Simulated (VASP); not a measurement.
## CaMg: equation of state with PBE

CaMg:

```xyz
2
Lattice="4.0274 0.0000 0.0000 0.0000 4.0274 0.0000 0.0000 0.0000 3.8616" Properties=species:S:1:pos:R:3 pbc="T T T"
Ca    0.0000    0.0000    1.9308
Mg    2.0137    2.0137    0.0000
```

The cell comes from a database or a generator and needn't be the stable form of this composition.

```
Program             : VASP 6.6.1
Task                : equation of state
Functional          : PBE
Potentials or basis : VASP PAW PBE potentials, release 64 (Ca_sv, Mg)
Cutoff              : 520 eV
k mesh              : 7 × 7 × 7
Occupations         : fermi-dirac, width 0.05 eV
Spin                : no spin polarisation
```

* Equilibrium volume: 31.20 Å³/atom
* Bulk modulus at fixed shape and positions: 25 GPa
* Pressure derivative of the bulk modulus: 3.9

Energy against volume, from the lowest point:
```csv
volume (Å³/atom),energy (meV/atom)
29.438,8.70
30.065,3.48
30.691,0.66
31.317,0.00
31.944,1.31
32.570,4.40
33.196,9.10
```

All runs of the series together: 110 s on 1 thread of Intel(R) Xeon(R) Platinum 8559C (Emerald Rapids), with other jobs on the host.

Caveat: the cell was scaled at fixed shape and fractional positions, which overstates the stiffness of a crystal with free parameters, most of all of layers and chains.
